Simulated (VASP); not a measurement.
# Moments of CaFe2As2 at several levels of theory, part 2 of 2

Aim: the magnetic moments of CaFe2As2 at several levels of theory. The starting structure is a computed structure from the Materials Project. The reference starts from antiferromagnetic moments, in one pattern that fits into this cell.

VASP 6.6.1.

Results so far: PBEsol 2.03 μB on Fe; LDA 1.60 μB on Fe; PBE 2.08 μB on Fe.

**6. Run with PBEsol + spin-orbit coupling**

Level of this step: PBEsol, spin-orbit coupling, spin-polarised from an antiferromagnetic start; plane waves and PAW (As, Fe, Ca_sv) (VASP).

Spin-orbit coupling is switched on in this step. This run uses a 6×6×6 mesh.

Input file INCAR:

```
SYSTEM = CaFe2As2
PREC = Accurate
ENCUT = 400
EDIFF = 1E-06
NELM = 150
ISMEAR = 1
SIGMA = 0.15
LREAL = .FALSE.
ALGO = Normal
GGA = PS
LNONCOLLINEAR = .TRUE.
MAGMOM = 0 0 0 0 0 0 0 0 3 0 0 -3 0 0 0
NBANDS = 48
GGA_COMPAT = .FALSE.
LASPH = .TRUE.
LSORBIT = .TRUE.
LORBMOM = .TRUE.
ISYM = -1
LMAXMIX = 4
LORBIT = 11
LWAVE = .FALSE.
LCHARG = .FALSE.
KPAR = 4
```

Input file POSCAR:

```
CaFe2As2
1.0
    0.0000000000      2.7476037344      5.9011939204
    2.7440008356      0.0000000000      5.9011939204
    2.7440008356      2.7476037344      0.0000000000
As Fe Ca
2 2 1
Direct
    0.1237645000      0.1237645000      0.8762355000
    0.8762355000      0.8762355000      0.1237645000
    0.7500000000      0.7500000000      0.7500000000
    0.2500000000      0.2500000000      0.2500000000
    0.5000000000      0.5000000000      0.5000000000
```

Input file KPOINTS:

```
Automatic mesh
0
Gamma
6 6 6
0 0 0
```

Potentials, in the order of the species: As, Fe and Ca_sv (PBE family, release 64).

On the command line:

```console
$ mpirun -np 4 vasp_ncl
```

Log:

```text
[banner, memory and clock lines left out]
running    4 mpi-ranks, on    1 nodes
[...]
[... a notice as in an earlier step ...]

 LDA part: xc-table for (Slater+PW92), standard interpolation
 POSCAR, INCAR and KPOINTS ok, starting setup
[...]
entering main loop
       N       E                     dE             d eps       ncg     rms          rms(c)
DAV:   1     0.294900584788E+03    0.29490E+03   -0.12942E+04 20736   0.125E+03
DAV:   2    -0.550658319357E+01   -0.30041E+03   -0.29133E+03 20736   0.383E+02
DAV:   3    -0.341830316516E+02   -0.28676E+02   -0.27025E+02 30976   0.121E+02
DAV:   4    -0.363822493954E+02   -0.21992E+01   -0.21633E+01 34712   0.305E+01
[...]
DAV:  40    -0.324560591401E+02   -0.30391E-06   -0.11723E-05 20304   0.227E-02    0.170E-03
DAV:  41    -0.324560591882E+02   -0.48115E-07   -0.12157E-05 20032   0.227E-02    0.189E-03
DAV:  42    -0.324560589014E+02    0.28679E-06   -0.50055E-06 20344   0.152E-02
   1 F= -.32456059E+02 E0= -.32451894E+02  d E =-.124933E-01  mag=     0.0020     0.0011    -0.0079
```

Elapsed: 28 min, on 4 MPI ranks of AMD EPYC 7R43, shared host; peak memory 4.3 GiB.

OUTCAR, selected parts (step 6):

```text
  Total       -3.2676006     -3.3450379     -5.3292933      0.0001090     -0.0000535     -0.0001287
  in kB      -58.8343993    -60.2286879    -95.9559675      0.0019635     -0.0009632     -0.0023171
  external PRESSURE =     -71.6730182 kB  Pullay stress =       0.0000000 kB

 POSITION                                       TOTAL-FORCE (eV/Angst)
 -----------------------------------------------------------------------------------
      2.74400      2.74760      1.46072         0.000158      0.000034      1.903942
      2.74400      2.74760     10.34167        -0.000161     -0.000110     -1.903893
      4.11600      4.12141      8.85179        -0.000038      0.000034     -0.000241
      1.37200      1.37380      2.95060         0.000030      0.000005      0.000201
      2.74400      2.74760      5.90119         0.000011      0.000036     -0.000009
 -----------------------------------------------------------------------------------
    total drift:                               -0.000055     -0.000184      0.000057

  FREE ENERGIE OF THE ION-ELECTRON SYSTEM (eV)
  ---------------------------------------------------
  free  energy   TOTEN  =       -32.4560589014 eV

  energy  without entropy=      -32.4435656367  energy(sigma->0) =      -32.45189448

 magnetization (x)
# of ion       s       p       d       tot
------------------------------------------
    1        0.000  -0.000  -0.000  -0.000
    2        0.000  -0.000  -0.000  -0.000
    3       -0.000  -0.000   0.001   0.001
    4       -0.000  -0.000   0.000   0.000
    5        0.000   0.000   0.000   0.000
--------------------------------------------------
tot          0.000  -0.000   0.002   0.002

 magnetization (y)
# of ion       s       p       d       tot
------------------------------------------
    1       -0.000  -0.000   0.000  -0.000
    2        0.000  -0.000   0.000  -0.000
    3        0.000   0.000   0.000   0.000
    4        0.000   0.000   0.001   0.001
    5        0.000   0.000   0.000   0.000
--------------------------------------------------
tot          0.000  -0.000   0.001   0.001

 magnetization (z)
# of ion       s       p       d       tot
------------------------------------------
    1       -0.000  -0.001  -0.000  -0.001
    2       -0.000  -0.001  -0.000  -0.001
    3        0.026   0.038   1.953   2.018
    4       -0.026  -0.038  -1.960  -2.023
    5       -0.000  -0.000  -0.000  -0.000
--------------------------------------------------
tot         -0.000  -0.001  -0.007  -0.007

[... 1 part as in an earlier step ...]

[... 2 further parts left out ...]
[key lines of the parts left out:]
E-fermi :   5.3456
```

PBEsol + spin-orbit coupling: the moments inside the Fe spheres have a mean size of 2.02 μB, and the cell carries 0.01 μB, with no gap.

**7. Run with PBEsol from a ferromagnetic start**

Input file INCAR:

```
SYSTEM = CaFe2As2
PREC = Accurate
ENCUT = 400
EDIFF = 1E-06
NELM = 150
ISMEAR = 1
SIGMA = 0.15
LREAL = .FALSE.
ALGO = Normal
GGA = PS
NBANDS = 26
ISPIN = 2
MAGMOM = 0 0 3 3 0
LMAXMIX = 4
LORBIT = 11
LWAVE = .FALSE.
LCHARG = .FALSE.
KPAR = 4
```

POSCAR is that of step 6.

Input file KPOINTS:

```
Automatic mesh
0
Gamma
8 8 8
0 0 0
```

On the command line:

```console
$ mpirun -np 4 vasp_std
```

Log:

```text
[... set-up lines as in an earlier step ...]
 entering main loop
       N       E                     dE             d eps       ncg     rms          rms(c)
DAV:   1     0.247334869469E+03    0.24733E+03   -0.13583E+04  9880   0.116E+03
DAV:   2    -0.164447871968E+02   -0.26378E+03   -0.25382E+03  9886   0.328E+02
DAV:   3    -0.354948563746E+02   -0.19050E+02   -0.18179E+02 16246   0.886E+01
DAV:   4    -0.364210151076E+02   -0.92616E+00   -0.91449E+00 14680   0.173E+01
[...]
DAV:  15    -0.325033703924E+02   -0.72961E-05   -0.26076E-05 14046   0.435E-02    0.146E-02
DAV:  16    -0.325033714106E+02   -0.10182E-05   -0.42939E-06 13116   0.183E-02    0.554E-03
DAV:  17    -0.325033712708E+02    0.13986E-06   -0.72658E-07  6654   0.623E-03
   1 F= -.32503371E+02 E0= -.32504824E+02  d E =0.435817E-02  mag=     4.8825
```

Run time: 2.7 min. Hardware: 4 MPI ranks; peak memory 1.6 GiB; 11 min of CPU time.

From OUTCAR (step 7):

```text
  Total       -2.8653402     -2.9335281     -3.4217783      0.0000000      0.0000000      0.0000000
  in kB      -51.5915473    -52.8192965    -61.6104295      0.0000000      0.0000000      0.0000000
  external PRESSURE =     -55.3404244 kB  Pullay stress =       0.0000000 kB

 POSITION                                       TOTAL-FORCE (eV/Angst)
 -----------------------------------------------------------------------------------
      2.74400      2.74760      1.46072         0.000000      0.000000      0.582252
      2.74400      2.74760     10.34167         0.000000      0.000000     -0.582252
      4.11600      4.12141      8.85179        -0.000000      0.000000     -0.000000
      1.37200      1.37380      2.95060         0.000000     -0.000000      0.000000
      2.74400      2.74760      5.90119         0.000000      0.000000     -0.000000
 -----------------------------------------------------------------------------------
    total drift:                               -0.000000     -0.000000      0.000000

  FREE ENERGIE OF THE ION-ELECTRON SYSTEM (eV)
  ---------------------------------------------------
  free  energy   TOTEN  =       -32.5033712708 eV

  energy  without entropy=      -32.5077294378  energy(sigma->0) =      -32.50482399

 magnetization (x)
# of ion       s       p       d       tot
------------------------------------------
    1        0.007  -0.039   0.003  -0.029
    2        0.007  -0.039   0.003  -0.029
    3        0.016   0.011   2.364   2.391
    4        0.016   0.011   2.364   2.391
    5        0.002   0.003   0.026   0.031
--------------------------------------------------
tot          0.049  -0.054   4.759   4.755

[... 2 parts as in an earlier step ...]

[... 1 further part left out ...]
[key lines of the parts left out:]
E-fermi :   5.2776
```

PBEsol from a ferromagnetic start: the moments inside the Fe spheres have a mean size of 2.39 μB, and the cell carries 4.88 μB, with no gap. Against the antiferromagnetic start the energy is -18.1 meV an atom.

**8. All runs side by side**

| run | ended | mean size of the moment on Fe (μB) | cell (μB) | gap on the mesh (eV) | core minutes |
| --- | --- | --- | --- | --- | --- |
| PBEsol | converged | 2.03 | 0.0 | none | 11.0 |
| LDA | converged | 1.6 | 0.0 | none | 15.7 |
| PBE | converged | 2.08 | 0.0 | none | 10.3 |
| r2SCAN | cut off by time | - | - | - | 104.0 |
| PBEsol + spin-orbit coupling | converged | 2.02 | 0.01 | none | 114.0 |
| PBEsol from a ferromagnetic start | converged | 2.39 | 4.88 | none | 10.7 |

Core minutes are wall time times ranks of the run shown, on a shared host.

**9. Outcome**

```json
{"mean size of the moment on Fe, PBEsol": "2.03 μB", "mean size of the moment on Fe, LDA": "1.60 μB", "mean size of the moment on Fe, PBE": "2.08 μB", "mean size of the moment on Fe, PBEsol + spin-orbit coupling": "2.02 μB", "mean size of the moment on Fe, PBEsol from a ferromagnetic start": "2.39 μB"}
```

What this shows: From the same magnetic start, the Fe moment of CaFe2As2 lies between 1.60 μB (LDA) and 2.08 μB (PBE). With PBEsol the ferromagnetic start ends lower, by 18.1 meV an atom. LASPH is on in some of these runs and off in others, which adds a little to the differences. Not all runs use one mesh, which bears on small differences. Orbital moments aren't included. Moments are counted inside the PAW spheres, so the part between the atoms is missing from them. The magnetic order was set by hand and not searched for; longer or canted orders weren't tried. The orders are compared on one fixed geometry, and relaxing each could change the distance or its sign. No result to use came from r2SCAN. Further runs on this material are not shown.

[Lines on the potential files, build, host, timing and source positions are cut from VASP's logs without a mark.]

[Logs are printed without paths, hosts, clocks, repeated set-up lines and the standing remarks that a program may print on its own settings, such as how far it seeks lower states.]

[Hosts, paths, dates, database ids (printed as entryN), source tags and the programs' standing remarks are cut or masked in the printed files.]
